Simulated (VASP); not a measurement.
# ScF3 (P6/mmm) in VASP: single point with r2SCAN

Aim: the single point of ScF3 with r2SCAN.

Program: VASP 6.6.1. These are calculated values, not measurements. Logs are shortened: lines on timing, memory, paths and dates and some standing lists are left out, and cuts for length are marked.

## (1) The cell of the first run

It takes space group P6/mmm (No. 191, hexagonal). Conventional cell: a = 7.734 Å, b = 7.734 Å, c = 3.979 Å, α = 90.00°, β = 90.00°, γ = 120.00°. Within 2.6 Å of Sc (site symmetry mmm) lie 6 F at 1.99 to 2.00 Å. Within 2.7 Å of F (site symmetry mm2) lie 2 Sc at 2.00 Å. Within 2.6 Å of F (site symmetry mmm) lie 2 Sc at 1.99 Å.

## (2) Single point, r2SCAN

The input, POSCAR:

```
ScF3
1.0
    7.7342151137      0.0000000029      0.0000000000
   -3.8671075593      6.6980267654      0.0000000000
    0.0000000000      0.0000000000      3.9792265000
Sc F
3 9
Direct
    0.5000000000      0.0000000000      0.0000000000
    0.5000000000      0.5000000000      0.0000000000
    0.0000000000      0.5000000000      0.0000000000
    0.2116184888      0.4232369776      0.0000000000
    0.7883815112      0.2116184888      0.0000000000
    0.5767630224      0.7883815112      0.0000000000
    0.7883815112      0.5767630224      0.0000000000
    0.2116184888      0.7883815112      0.0000000000
    0.4232369776      0.2116184888      0.0000000000
    0.5000000000      0.0000000000      0.5000000000
    0.5000000000      0.5000000000      0.5000000000
    0.0000000000      0.5000000000      0.5000000000
```

The input, INCAR.step1:

```
PREC = Accurate
ENCUT = 520
ISMEAR = -1
SIGMA = 0.02
LREAL = F
LASPH = T
NELM = 100
NBANDS = 60
GGA = PE
ALGO = Normal
EDIFF = 1E-4
LWAVE = T
LCHARG = F
```

The input, INCAR.step2:

```
PREC = Accurate
ENCUT = 520
EDIFF = 1E-7
ISMEAR = -1
SIGMA = 0.02
LREAL = F
LASPH = T
NELM = 100
ALGO = Normal
ISIF = 2
LWAVE = F
LCHARG = F
METAGGA = R2SCAN
LMIXTAU = T
NBANDS = 60
ISTART = 1
```

The input, KPOINTS:

```
Automatic mesh
0
Gamma
  6 6 8
```

Potentials or basis: VASP PAW PBE potentials, release 64 (Sc_sv, F).

The run is started by

```
> cat potpaw_PBE.64/Sc_sv/POTCAR potpaw_PBE.64/F/POTCAR > POTCAR
> cp INCAR.step1 INCAR
> mpirun -np 1 vasp_std > vasp.out
> cp INCAR.step2 INCAR
> mpirun -np 1 vasp_std > vasp.out
```

OUTCAR:

```text
PREC = Accurate
   ENCUT = 520
   EDIFF = 1E-7
   ISMEAR = -1
   LREAL = F
   LASPH = T
   NELM = 100
   ISIF = 2
   METAGGA = R2SCAN
   ISTART = 1

 ion  position               nearest neighbor table
   1  0.500  0.000  0.000-  10 1.99  10 1.99   6 2.00   9 2.00   8 2.00   5 2.00
   2  0.500  0.500  0.000-  11 1.99  11 1.99   4 2.00   7 2.00   6 2.00   9 2.00
   3  0.000  0.500  0.000-  12 1.99  12 1.99   4 2.00   7 2.00   5 2.00   8 2.00
   4  0.212  0.423  0.000-   3 2.00   2 2.00
   5  0.788  0.212  0.000-   1 2.00   3 2.00
   6  0.577  0.788  0.000-   1 2.00   2 2.00
   7  0.788  0.577  0.000-   3 2.00   2 2.00
   8  0.212  0.788  0.000-   1 2.00   3 2.00
   9  0.423  0.212  0.000-   1 2.00   2 2.00
  10  0.500  0.000  0.500-   1 1.99   1 1.99
  11  0.500  0.500  0.500-   2 1.99   2 1.99
  12  0.000  0.500  0.500-   3 1.99   3 1.99

  LATTYP: Found a hexagonal cell.
 ALAT       =     7.7342151137
 C/A-ratio  =     0.5144964863

  Lattice vectors:

 A1 = (   7.7342151137,   0.0000000029,   0.0000000000)
 A2 = (  -3.8671075593,   6.6980267654,   0.0000000000)
 A3 = (   0.0000000000,   0.0000000000,   3.9792265000)

Analysis of symmetry for initial positions (statically):
=====================================================================
 Subroutine PRICEL returns:
 Original cell was already a primitive cell.

 Routine SETGRP: Setting up the symmetry group for a
 hexagonal supercell.

 Subroutine GETGRP returns: Found 24 space group operations
 (whereof 24 operations were pure point group operations)
 out of a pool of 24 trial point group operations.

The static configuration has the point symmetry D_6h.

Analysis of symmetry for dynamics (positions and initial velocities):
=====================================================================
 Subroutine PRICEL returns:
 Original cell was already a primitive cell.

 Routine SETGRP: Setting up the symmetry group for a
 hexagonal supercell.

 Subroutine GETGRP returns: Found 24 space group operations
 (whereof 24 operations were pure point group operations)
 out of a pool of 24 trial point group operations.

The dynamic configuration has the point symmetry D_6h.

 Subroutine INISYM returns: Found 24 space group operations
 (whereof 24 operations are pure point group operations),
 and found     1 'primitive' translations

----------------------------------------------------------------------------------------

                                     Primitive cell

  volume of cell :     206.1398

  direct lattice vectors                    reciprocal lattice vectors
     7.734215114  0.000000003  0.000000000     0.129295602  0.074648851  0.000000000
    -3.867107559  6.698026765  0.000000000    -0.000000000  0.149297701  0.000000000
     0.000000000  0.000000000  3.979226500     0.000000000  0.000000000  0.251305122

  length of vectors
     7.734215114  7.734215114  3.979226500     0.149297701  0.149297701  0.251305122

  position of ions in fractional coordinates (direct lattice)
     0.500000000  1.000000000  0.000000000
     0.500000000  0.500000000  0.000000000
     0.000000000  0.500000000  0.000000000
     0.211618489  0.423236978  0.000000000
     0.788381511  0.211618489  0.000000000
     0.576763022  0.788381511  0.000000000
     0.788381511  0.576763022  0.000000000
     0.211618489  0.788381511  0.000000000
     0.423236978  0.211618489  0.000000000
     0.500000000  1.000000000  0.500000000
     0.500000000  0.500000000  0.500000000
     0.000000000  0.500000000  0.500000000

  ion indices of the primitive-cell ions
   primitive index   ion index
                 1           1
                 2           2
                 3           3
                 4           4
                 5           5
                 6           6
                 7           7
                 8           8
                 9           9
                10          10
                11          11
                12          12

----------------------------------------------------------------------------------------

 KPOINTS: Automatic mesh

Automatic generation of k-mesh.
 Grid dimensions read from file:
 generate k-points for:    6    6    8

 Generating k-lattice:

  Cartesian coordinates                     Fractional coordinates (reciprocal lattice)
     0.021549267  0.012441475  0.000000000     0.166666667  0.000000000  0.000000000
    -0.000000000  0.024882950  0.000000000     0.000000000  0.166666667  0.000000000
     0.000000000  0.000000000  0.031413140     0.000000000  0.000000000  0.125000000

  Length of vectors
     0.024882950  0.024882950  0.031413140

  Shift w.r.t. Gamma in fractional coordinates (k-lattice)
     0.000000000  0.000000000  0.000000000

 Subroutine IBZKPT returns following result:
 ===========================================

 Found     35 irreducible k-points:

 Following reciprocal coordinates:
            Coordinates               Weight
  0.000000  0.000000  0.000000      1.000000
  0.166667  0.000000  0.000000      6.000000
  0.333333  0.000000  0.000000      6.000000
  0.500000  0.000000  0.000000      3.000000
  0.166667  0.166667  0.000000      6.000000
  0.333333  0.166667  0.000000     12.000000
[... 16 lines left out ...]
  0.166667  0.000000  0.375000     12.000000
  0.333333  0.000000  0.375000     12.000000
 [... further k-points ...]
   k-points           NKPTS =     35   k-points in BZ     NKDIM =     35   number of bands    NBANDS=     60
   number of dos      NEDOS =    301   number of ions     NIONS =     12
   total plane-waves  NPLWV = 108000
   dimension x,y,z NGX =    60 NGY =   60 NGZ =   30
   dimension x,y,z NGXF=   120 NGYF=  120 NGZF=   60
   ions per type =               3   9
   NGX,Y,Z   is equivalent  to a cutoff of  12.90, 12.90, 12.53 a.u.
   NGXF,Y,Z  is equivalent  to a cutoff of  25.79, 25.79, 25.07 a.u.
 SYSTEM =  unknown system
   PREC   = accura    normal or accurate (medium, high low for compatibility)
   ISTART =      1    job   : 0-new  1-cont  2-samecut
   ICHARG =      0    charge: 1-file 2-atom 10-const
   ISPIN  =      1    spin polarized calculation?
   LNONCOLLINEAR =      F non collinear calculations
   LSORBIT =      F    spin-orbit coupling
   LASPH  =      T    aspherical Exc in radial PAW
   ENCUT  =  520.0 eV  38.22 Ry    6.18 a.u.  14.38 14.38  7.40*2*pi/ulx,y,z
   NELM   =    100;   NELMIN=  2; NELMDL=  0     # of ELM steps
   EDIFF  = 0.1E-06   stopping-criterion for ELM
   LREAL  =      F    real-space projection
   EDIFFG = 0.1E-05   stopping-criterion for IOM
   NSW    =      0    number of steps for IOM
   IBRION =     -1    ionic relax: 0-MD 1-quasi-New 2-CG
   NFREE  =      0    steps in history (QN), initial steepest desc. (CG)
   ISIF   =      2    stress and relaxation
   ISYM   =      2    0-nonsym 1-usesym 2-fastsym
   POTIM  = 0.5000    time-step for ionic-motion
   TEBEG  =    0.0;   TEEND  =   0.0 temperature during run
   PSTRESS=    0.0 pullay stress
   NELECT =      96.0000    total number of electrons
   NUPDOWN=      -1.0000    fix difference up-down
   EMIN   =  10.00;   EMAX   =-10.00  energy-range for DOS
   EFERMI =   0.00;   METHOD = LEGACY
   ISMEAR =    -1;   SIGMA  =   0.02  broadening in eV -4-tet -1-fermi 0-gaus
   EFERMI_NEDOS =   21; number of points for ismear=-14 and -15
   IALGO  =     38    algorithm
   IMIX   =      4    mixing-type and parameters
     AMIX     =   0.40;   BMIX     =  1.00
     AMIX_MAG =   1.60;   BMIX_MAG =  1.00
  volume/ion in A,a.u.               =      17.18       115.92
  Fermi-wavevector in a.u.,A,eV,Ry     =   1.268950  2.397969 21.908579  1.610235
  Thomas-Fermi vector in A             =   2.402018
   LORBIT       =      0    0 simple, 1 ext, 2 COOP (PROOUT), +10 PAW based schemes
   METAGGA = R2SCAN    functional components
   LHFCALC =     F    Hartree Fock is set to
   AEXX    =    0.0000 exact exchange contribution
   IVDW    =     0    specifies the selected vdW correction
   LEPSILON=     F    determine dielectric tensor
   LRPA    =     F    only Hartree local field effects (RPA)
 non-spin polarized calculation
  energy-cutoff  :      520.00
  volume of cell :      206.14
 maximum number of plane-waves:      5589
 NGX is ok and might be reduce to    60
   NGX = 29   NGY = 29   NGZ = 15

 number of electron      95.9999944 magnetization

 Free energy of the ion-electron system (eV)
  ---------------------------------------------------
  ext. energy  EPLUGINS =         0.00000000
  ---------------------------------------------------
  free energy    TOTEN  =      -112.65430561 eV

  energy without entropy =     -112.65430561  energy(sigma->0) =     -112.65430561

 E-fermi :  -3.9107     XC(G=0):  -8.1400

 val. band max:       -4.5308301114   @ k =   0.0000   0.0000   0.5000
 cond. band min:       2.6702392623   @ k =   0.0000   0.0000   0.0000
 fundamental gap:      7.2010693737
 Fermi energy:        -3.9107454181

 k-point     1 :       0.0000    0.0000    0.0000
  band No.  band energies     occupation
      1     -51.9390      2.00000
      2     -51.9283      2.00000
      3     -51.9283      2.00000
      4     -30.2525      2.00000
      5     -30.1959      2.00000
      6     -30.1959      2.00000
[... 52 lines left out ...]
     59       4.5724      0.00000
     60       4.5790      0.00000

 k-point     2 :       0.1667    0.0000    0.0000
  band No.  band energies     occupation
      1     -51.9383      2.00000
      2     -51.9289      2.00000
      3     -51.9283      2.00000
      4     -30.2336      2.00000
      5     -30.1807      2.00000
      6     -30.1638      2.00000
[... 52 lines left out ...]
     59       4.5827      0.00000
     60       4.6098      0.00000

 k-point     3 :       0.3333    0.0000    0.0000
  band No.  band energies     occupation
      1     -51.9367      2.00000
      2     -51.9305      2.00000
      3     -51.9283      2.00000
      4     -30.2191      2.00000
      5     -30.0989      2.00000
      6     -30.0731      2.00000
[... 1312 lines left out ...]
     59       5.0818      0.00000
     60       5.6085      0.00000

 k-point    24 :       0.3333    0.0000    0.3750
  band No.  band energies     occupation
      1     -51.9315      2.00000
      2     -51.9254      2.00000
      3     -51.9231      2.00000
      4     -30.2137      2.00000
      5     -30.1800      2.00000
      6     -30.1738      2.00000
[... 52 lines left out ...]
     59       5.3823      0.00000
     60       5.9261      0.00000

 [... further k-points ...]

------------------------ aborting loop because EDIFF is reached ----------------------------------------

  FORCE on cell =-STRESS in cart. coord.  units (eV):
  Direction    XX          YY          ZZ          XY          YZ          ZX
  --------------------------------------------------------------------------------------
  -------------------------------------------------------------------------------------
  Total        4.3771725      4.3771725      5.8587210      0.0000000      0.0000000      0.0000000
  in kB       34.0206386     34.0206386     45.5356573      0.0000000      0.0000000      0.0000000
  external PRESSURE =      37.8589782 kB  Pullay stress =       0.0000000 kB

 VOLUME and BASIS-vectors are now :
 -----------------------------------------------------------------------------
  energy-cutoff  :      520.00
  volume of cell :      206.14
      direct lattice vectors                 reciprocal lattice vectors
     7.734215114  0.000000003  0.000000000     0.129295602  0.074648851  0.000000000
    -3.867107559  6.698026765  0.000000000    -0.000000000  0.149297701  0.000000000
     0.000000000  0.000000000  3.979226500     0.000000000  0.000000000  0.251305122

 POSITION                                       TOTAL-FORCE (eV/Angst)
 -----------------------------------------------------------------------------------
      3.86711      0.00000      0.00000        -0.000000      0.000000      0.000000
      1.93355      3.34901      0.00000         0.000000      0.000000      0.000000
     -1.93355      3.34901      0.00000        -0.000000      0.000000      0.000000
     -0.00000      2.83485      0.00000         0.000000     -0.037651      0.000000
      5.27916      1.41743      0.00000         0.032607     -0.018826      0.000000
      1.41205      5.28060      0.00000         0.032607      0.018826     -0.000000
      3.86711      3.86317      0.00000        -0.000000      0.037651     -0.000000
     -1.41205      5.28060      0.00000        -0.032607      0.018826     -0.000000
      2.45505      1.41743      0.00000        -0.032607     -0.018826      0.000000
      3.86711      0.00000      1.98961         0.000000      0.000000      0.000000
      1.93355      3.34901      1.98961        -0.000000      0.000000      0.000000
     -1.93355      3.34901      1.98961         0.000000      0.000000      0.000000
 -----------------------------------------------------------------------------------
    total drift:                               -0.000000      0.000000     -0.000000

  FREE ENERGIE OF THE ION-ELECTRON SYSTEM (eV)
  ---------------------------------------------------
  free  energy   TOTEN  =      -112.6543056073 eV

  energy  without entropy=     -112.6543056073  energy(sigma->0) =     -112.65430561
```

Wall time 16 min (1 thread of Intel Xeon 6975P-C (Granite Rapids), shared host); peak memory 0.56 GiB.

Results:

```yaml
Free_energy: -112.6543 eV
Pressure: 3.8 GPa
Largest_force: 0.038 eV/Å
Band_gap_on_the_k_mesh: 7.20 eV (least direct gap 7.54 eV)
```

Forces in eV/Å, atoms in the order of the input:
```
Sc   0.000  0.000  0.000
Sc   0.000  0.000  0.000
Sc   0.000  0.000  0.000
F    0.000 -0.038  0.000
F    0.033 -0.019  0.000
F    0.033  0.019  0.000
F    0.000  0.038  0.000
F   -0.033  0.019  0.000
F   -0.033 -0.019  0.000
F    0.000  0.000  0.000
F    0.000  0.000  0.000
F    0.000  0.000  0.000
```

Caveat: the cell stands under pressure; the PAW data sets were made with another functional, which shifts forces and pressure a little.
